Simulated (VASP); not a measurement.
# Zn2SeS (P-4m2) in VASP: G0W0 quasiparticle levels with r2SCAN

Aim: the G0W0 quasiparticle levels of Zn2SeS with r2SCAN.

Program: VASP 6.6.1. These are calculated values, not measurements. Logs are shortened: lines on timing, memory, paths and dates and some standing lists are left out, and cuts for length are marked.

## Step 1: The cell of the first run

The structure is tetragonal, space group P-4m2 (No. 115). Conventional cell: a = 3.909 Å, b = 3.909 Å, c = 5.523 Å, α = 90.00°, β = 90.00°, γ = 90.00°. Within 3.1 Å of Zn (site symmetry 2mm) lie 2 S at 2.35 Å and 2 Se at 2.43 Å. Within 3.2 Å of Se (site symmetry -4m2) lie 4 Zn at 2.43 Å. S (site symmetry -4m2) has 4 Zn at 2.35 Å within 3.1 Å.

## Step 2: G0W0 quasiparticle levels, r2SCAN

The input, POSCAR:

```
Zn2SeS
1.0
    3.9090792117      0.0000000000      0.0000000000
    0.0000000000      3.9090792117      0.0000000000
    0.0000000000      0.0000000000      5.5226479056
Zn Se S
2 1 1
Direct
    0.5000000000      0.0000000000      0.7629112388
    0.0000000000      0.5000000000      0.2370887612
    0.0000000000      0.0000000000      0.5000000000
    0.5000000000      0.5000000000      0.0000000000
```

The input, INCAR.step1:

```
SYSTEM = Zn2SeS
  ALGO = Normal
  EDIFF = 1E-8
  ENCUT = 500
  ISMEAR = 0
  LASPH = .True.
  LCHARG = .False.
  LMIXTAU = .True.
  LREAL = .False.
  LWAVE = .True.
  METAGGA = R2SCAN
  NELM = 100
  PREC = Accurate
  SIGMA = 0.01
```

The input, INCAR.step2:

```
SYSTEM = Zn2SeS
  ALGO = Exact
  EDIFF = 1E-8
  ENCUT = 500
  ISMEAR = 0
  ISTART = 1
  LASPH = .True.
  LCHARG = .False.
  LMIXTAU = .True.
  LOPTICS = .True.
  LREAL = .False.
  LWAVE = .True.
  METAGGA = R2SCAN
  NBANDS = 335
  NELM = 1
  PREC = Accurate
  SIGMA = 0.01
```

The input, INCAR.step3:

```
SYSTEM = Zn2SeS
  ALGO = EVGW0
  EDIFF = 1E-8
  ENCUT = 500
  ENCUTGW = 140.0
  ISMEAR = 0
  ISTART = 1
  LASPH = .True.
  LCHARG = .False.
  LMIXTAU = .True.
  LREAL = .False.
  LWAVE = .False.
  METAGGA = R2SCAN
  NBANDS = 335
  NBANDSGW = 26
  NELMGW = 1
  NOMEGA = 96
  OMEGAMAX = 20
  PREC = Accurate
  PRECFOCK = Fast
  SIGMA = 0.01
```

The input, KPOINTS:

```
k-points
0
Gamma
  4 4 2
  0 0 0
```

Potentials or basis: VASP PAW PBE potentials, release 64 (Zn_GW, Se_GW, S_GW).

Run with:

```console
> cat potpaw_PBE.64/Zn_GW/POTCAR potpaw_PBE.64/Se_GW/POTCAR potpaw_PBE.64/S_GW/POTCAR > POTCAR
> cp INCAR.step1 INCAR
> mpirun -np 1 vasp_std > vasp.out
> cp INCAR.step2 INCAR
> mpirun -np 1 vasp_std > vasp.out
> cp INCAR.step3 INCAR
> mpirun -np 1 vasp_std > vasp.out
```

OUTCAR:

```text
SYSTEM = Zn2SeS
   EDIFF = 1E-8
   ENCUT = 500
   ENCUTGW = 140.0
   ISMEAR = 0
   ISTART = 1
   LASPH = .True.
   LREAL = .False.
   METAGGA = R2SCAN
   NELMGW = 1
   PREC = Accurate
   PRECFOCK = Fast

 ion  position               nearest neighbor table
   1  0.500  0.000  0.763-   4 2.35   4 2.35   3 2.43   3 2.43
   2  0.000  0.500  0.237-   4 2.35   4 2.35   3 2.43   3 2.43
   3  0.000  0.000  0.500-   1 2.43   2 2.43   2 2.43   1 2.43
   4  0.500  0.500  0.000-   1 2.35   2 2.35   1 2.35   2 2.35

  LATTYP: Found a simple tetragonal cell.
 ALAT       =     3.9090792117
 C/A-ratio  =     1.4127746220

  Lattice vectors:

 A1 = (   3.9090792117,   0.0000000000,   0.0000000000)
 A2 = (   0.0000000000,   3.9090792117,   0.0000000000)
 A3 = (   0.0000000000,   0.0000000000,   5.5226479056)

Analysis of symmetry for initial positions (statically):
=====================================================================
 Subroutine PRICEL returns:
 Original cell was already a primitive cell.

 Routine SETGRP: Setting up the symmetry group for a
 simple tetragonal supercell.

 Subroutine GETGRP returns: Found  8 space group operations
 (whereof  8 operations were pure point group operations)
 out of a pool of 16 trial point group operations.

The static configuration has the point symmetry D_2d.

Analysis of symmetry for dynamics (positions and initial velocities):
=====================================================================
 Subroutine PRICEL returns:
 Original cell was already a primitive cell.

 Routine SETGRP: Setting up the symmetry group for a
 simple tetragonal supercell.

 Subroutine GETGRP returns: Found  8 space group operations
 (whereof  8 operations were pure point group operations)
 out of a pool of 16 trial point group operations.

The dynamic configuration has the point symmetry D_2d.

 Subroutine INISYM returns: Found  8 space group operations
 (whereof  8 operations are pure point group operations),
 and found     1 'primitive' translations

----------------------------------------------------------------------------------------

                                     Primitive cell

  volume of cell :      84.3910

  direct lattice vectors                    reciprocal lattice vectors
     3.909079212  0.000000000  0.000000000     0.255814719  0.000000000  0.000000000
     0.000000000  3.909079212  0.000000000     0.000000000  0.255814719  0.000000000
     0.000000000  0.000000000  5.522647906     0.000000000  0.000000000  0.181072561

  length of vectors
     3.909079212  3.909079212  5.522647906     0.255814719  0.255814719  0.181072561

  position of ions in fractional coordinates (direct lattice)
     0.500000000  0.000000000  0.762911239
     0.000000000  0.500000000  0.237088761
     0.000000000  0.000000000  0.500000000
     0.500000000  0.500000000  0.000000000

  ion indices of the primitive-cell ions
   primitive index   ion index
                 1           1
                 2           2
                 3           3
                 4           4

----------------------------------------------------------------------------------------

 KPOINTS: k-points

Automatic generation of k-mesh.
 Grid dimensions read from file:
 generate k-points for:    4    4    2

 Generating k-lattice:

  Cartesian coordinates                     Fractional coordinates (reciprocal lattice)
     0.063953680  0.000000000  0.000000000     0.250000000  0.000000000  0.000000000
     0.000000000  0.063953680  0.000000000     0.000000000  0.250000000  0.000000000
     0.000000000  0.000000000  0.090536281     0.000000000  0.000000000  0.500000000

  Length of vectors
     0.063953680  0.063953680  0.090536281

  Shift w.r.t. Gamma in fractional coordinates (k-lattice)
     0.000000000  0.000000000  0.000000000

 Subroutine IBZKPT returns following result:
 ===========================================

 Found     12 irreducible k-points:

 Following reciprocal coordinates:
            Coordinates               Weight
  0.000000  0.000000  0.000000      1.000000
  0.250000  0.000000  0.000000      4.000000
  0.500000  0.000000  0.000000      2.000000
  0.250000  0.250000  0.000000      4.000000
  0.500000  0.250000  0.000000      4.000000
  0.500000  0.500000  0.000000      1.000000
  0.000000  0.000000  0.500000      1.000000
  0.250000  0.000000  0.500000      4.000000
  0.500000  0.000000  0.500000      2.000000
  0.250000  0.250000  0.500000      4.000000
  0.500000  0.250000  0.500000      4.000000
  0.500000  0.500000  0.500000      1.000000
   k-points           NKPTS =     12   k-points in BZ     NKDIM =     32   number of bands    NBANDS=    335
   number of dos      NEDOS =    301   number of ions     NIONS =      4
   total plane-waves  NPLWV =  36000
   dimension x,y,z NGX =    30 NGY =   30 NGZ =   40
   dimension x,y,z NGXF=    60 NGYF=   60 NGZF=   80
   ions per type =               2   1   1
   NGX,Y,Z   is equivalent  to a cutoff of  12.76, 12.76, 12.04 a.u.
   NGXF,Y,Z  is equivalent  to a cutoff of  25.52, 25.52, 24.08 a.u.
 SYSTEM =  Zn2SeS
   PREC   = accura    normal or accurate (medium, high low for compatibility)
   ISTART =      1    job   : 0-new  1-cont  2-samecut
   ICHARG =      0    charge: 1-file 2-atom 10-const
   ISPIN  =      1    spin polarized calculation?
   LNONCOLLINEAR =      F non collinear calculations
   LSORBIT =      F    spin-orbit coupling
   LASPH  =      T    aspherical Exc in radial PAW
   ENCUT  =  500.0 eV  36.75 Ry    6.06 a.u.   7.13  7.13 10.07*2*pi/ulx,y,z
   NELM   =     60;   NELMIN=  2; NELMDL=  0     # of ELM steps
   EDIFF  = 0.1E-07   stopping-criterion for ELM
   LREAL  =      F    real-space projection
   EDIFFG = 0.1E-06   stopping-criterion for IOM
   NSW    =      0    number of steps for IOM
   IBRION =     -1    ionic relax: 0-MD 1-quasi-New 2-CG
   NFREE  =      0    steps in history (QN), initial steepest desc. (CG)
   ISIF   =      0    stress and relaxation
   ISYM   =      3    0-nonsym 1-usesym 2-fastsym
   POTIM  = 0.5000    time-step for ionic-motion
   TEBEG  =    0.0;   TEEND  =   0.0 temperature during run
   PSTRESS=    0.0 pullay stress
   NELECT =      36.0000    total number of electrons
   NUPDOWN=      -1.0000    fix difference up-down
   EMIN   =  10.00;   EMAX   =-10.00  energy-range for DOS
   EFERMI =   0.00;   METHOD = LEGACY
   ISMEAR =     0;   SIGMA  =   0.01  broadening in eV -4-tet -1-fermi 0-gaus
   EFERMI_NEDOS =   21; number of points for ismear=-14 and -15
   IALGO  =     38    algorithm
   IMIX   =      4    mixing-type and parameters
     AMIX     =   0.40;   BMIX     =  1.00
     AMIX_MAG =   1.60;   BMIX_MAG =  1.00
  volume/ion in A,a.u.               =      21.10       142.37
  Fermi-wavevector in a.u.,A,eV,Ry     =   1.232377  2.328855 20.663888  1.518753
  Thomas-Fermi vector in A             =   2.367149
   LORBIT       =      0    0 simple, 1 ext, 2 COOP (PROOUT), +10 PAW based schemes
   METAGGA = R2SCAN    functional components
   LHFCALC =     T    Hartree Fock is set to
   PRECFOCK=fast      Normal, Fast or Accurate (Low or Medium for compatibility)
   ENCUT4O =  -1.0   cutoff for four orbital integrals eV
   NKREDX  =     1    reduce k-point grid by
   NKREDY  =     1    reduce k-point grid by
   NKREDZ  =     1    reduce k-point grid by
   AEXX    =    1.0000 exact exchange contribution
   HFSCREEN=    0.0000 screening length (either q_TF or 0.3 A-1)
   HFSCREENC=   0.0000 screening length for correlation (either q_TF or 0.3 A-1)
   ENCUTFOCK=  -1.0 apply spherical cutoff to Coloumb kernel
   IVDW    =     0    specifies the selected vdW correction
   LEPSILON=     F    determine dielectric tensor
   LRPA    =     F    only Hartree local field effects (RPA)
   LRPAFORCE           =     F    calculate RPA forces
   ENCUTGW             = 140.0    cutoff for response function in eV
   ENCUTGWSOFT         = 112.0    soft cutoff for Coulomb kernel in GW response function in eV
   ENCUTLF             =  -1.0    cutoff for local field effects
   NELMGW              =     1    number of iterations in solving QP/BSE equation
   NELMHF              =     1    number of iterations in the inner HF iteration
   NKREDLFX            =     1    NKREDLFY  =   1   NKREDLFZ  =   1
 non-spin polarized calculation
 Gauss-broadening in eV      SIGMA  =   0.01
  energy-cutoff  :      500.00
  volume of cell :       84.39
 maximum number of plane-waves:      2180
 NGX is ok and might be reduce to    30
  NGX = 16; NGY = 16; NGZ = 24
   NGX = 15   NGY = 15   NGZ = 21
 maximum number of plane-waves:       330

 QP shifts <psi_nk| G(iteration)W_0 |psi_nk>: iteration 1
 for sc-GW calculations column KS-energies equals QP-energies in previous step
 and V_xc(KS)=  KS-energies - (<T + V_ion + V_H > + <T+V_H+V_ion>^1  + <V_x>^1)

 k-point   1 :       0.0000    0.0000    0.0000
  band No.  KS-energies  QP-energies   sigma(KS)   V_xc(KS)     V^pw_x(r,r')   Z            occupation Imag(sigma)

      1     -11.0029     -11.0883     -13.6067     -13.4755     -20.5125       0.6510       2.0000       1.0565
      2      -9.8081      -9.8918     -14.4565     -14.3364     -21.0354       0.6972       2.0000       0.9350
      3      -3.9329      -5.1910     -21.6063     -19.7847     -29.7694       0.6907       2.0000       0.1303
      4      -3.9170      -5.2190     -22.2477     -20.3634     -30.6810       0.6910       2.0000       0.1241
      5      -3.9170      -5.2190     -22.2477     -20.3634     -30.6810       0.6910       2.0000       0.1241
      6      -3.8549      -5.1249     -21.1369     -19.3108     -29.0518       0.6954       2.0000       0.1298
[... 18 lines left out ...]
     25      14.2119      14.2174      -8.0115      -8.0187      -2.5984       0.7583       0.0000      -0.2377
     26      14.3890      14.4454     -10.0485     -10.1247      -4.4744       0.7393       0.0000      -0.2725

 k-point   2 :       0.2500    0.0000    0.0000
  band No.  KS-energies  QP-energies   sigma(KS)   V_xc(KS)     V^pw_x(r,r')   Z            occupation Imag(sigma)

      1     -10.7182     -10.8053     -13.7982     -13.6677     -20.6365       0.6671       2.0000       1.0395
      2      -9.8288      -9.9162     -14.4318     -14.3055     -20.9988       0.6919       2.0000       0.9308
      3      -3.8946      -5.1728     -21.7447     -19.8988     -29.9427       0.6925       2.0000       0.1278
      4      -3.8776      -5.1834     -22.3212     -20.4332     -30.7721       0.6916       2.0000       0.1237
      5      -3.8554      -5.1482     -22.2298     -20.3606     -30.6511       0.6916       2.0000       0.1254
      6      -3.7981      -5.0987     -21.7420     -19.8726     -29.9114       0.6957       2.0000       0.1267
[... 18 lines left out ...]
     25      12.5438      12.7105      -9.7666      -9.9868      -4.9213       0.7569       0.0000      -0.1440
     26      12.6341      12.9156      -9.9095     -10.2829      -4.9110       0.7538       0.0000      -0.1558

 k-point   3 :       0.5000    0.0000    0.0000
  band No.  KS-energies  QP-energies   sigma(KS)   V_xc(KS)     V^pw_x(r,r')   Z            occupation Imag(sigma)

      1     -10.2051     -10.2630     -14.4874     -14.4022     -21.4855       0.6794       2.0000       0.9875
      2     -10.0640     -10.1800     -13.9036     -13.7373     -20.2308       0.6973       2.0000       0.9700
      3      -3.8152      -5.1234     -22.3960     -20.5101     -30.8504       0.6937       2.0000       0.1225
      4      -3.7859      -5.0993     -22.3215     -20.4285     -30.7597       0.6938       2.0000       0.1239
      5      -3.7859      -5.0993     -22.3215     -20.4285     -30.7597       0.6938       2.0000       0.1239
      6      -3.7215      -5.0631     -22.7244     -20.7916     -31.3217       0.6941       2.0000       0.1222
[... 234 lines left out ...]
      1     -10.0444     -10.0951     -14.6408     -14.5658     -21.6259       0.6761       2.0000       0.9617
      2      -9.8816      -9.9883     -14.0569     -13.9042     -20.3590       0.6987       2.0000       0.9432
      3      -3.8187      -5.1165     -22.1167     -20.2452     -30.4472       0.6935       2.0000       0.1231
      4      -3.7670      -5.0733     -22.2471     -20.3659     -30.6231       0.6944       2.0000       0.1229
      5      -3.7514      -5.0894     -22.5535     -20.6260     -31.0864       0.6942       2.0000       0.1227
      6      -3.7118      -5.0390     -22.6311     -20.7185     -31.1938       0.6939       2.0000       0.1225
[... 18 lines left out ...]
     25      12.1361      12.3569      -9.9517     -10.2430      -5.2274       0.7579       0.0000      -0.1306
     26      12.2170      12.3456      -9.7669      -9.9360      -5.0534       0.7602       0.0000      -0.1324

 k-point  12 :       0.5000    0.5000    0.5000
  band No.  KS-energies  QP-energies   sigma(KS)   V_xc(KS)     V^pw_x(r,r')   Z            occupation Imag(sigma)

      1      -9.8940      -9.9368     -14.7753     -14.7117     -21.7514       0.6732       2.0000       0.9347
      2      -9.7128      -9.8089     -14.1883     -14.0510     -20.4722       0.7005       2.0000       0.9223
      3      -3.7810      -5.0743     -21.8937     -20.0340     -30.1131       0.6955       2.0000       0.1251
      4      -3.7810      -5.0743     -21.8937     -20.0340     -30.1131       0.6955       2.0000       0.1251
      5      -3.6748      -5.0348     -22.9328     -20.9744     -31.6247       0.6945       2.0000       0.1205
      6      -3.6158      -4.9697     -23.0300     -21.0775     -31.7566       0.6934       2.0000       0.1195
[... 18 lines left out ...]
     25      11.1921      11.3279      -9.1304      -9.3054      -4.7726       0.7757       0.0000      -0.0935
     26      11.1921      11.3279      -9.1304      -9.3054      -4.7726       0.7757       0.0000      -0.0935
```

Run time: 19 min. Hardware: 1 thread of AMD EPYC 9R45 (Zen 5), shared host; peak memory 1.4 GiB.

What came out:

```
Quasiparticle gap                                   : 3.03 eV
Least direct quasiparticle gap                      : 3.03 eV
Band gap of the starting levels on the mesh         : 2.16 eV
Least direct gap of the starting levels on the mesh : 2.16 eV
```

Caveat: the k points lie up to 0.57 Å⁻¹ apart; bands, screening cutoff and mesh are small and nothing is extrapolated, so the quasiparticle values aren't converged.
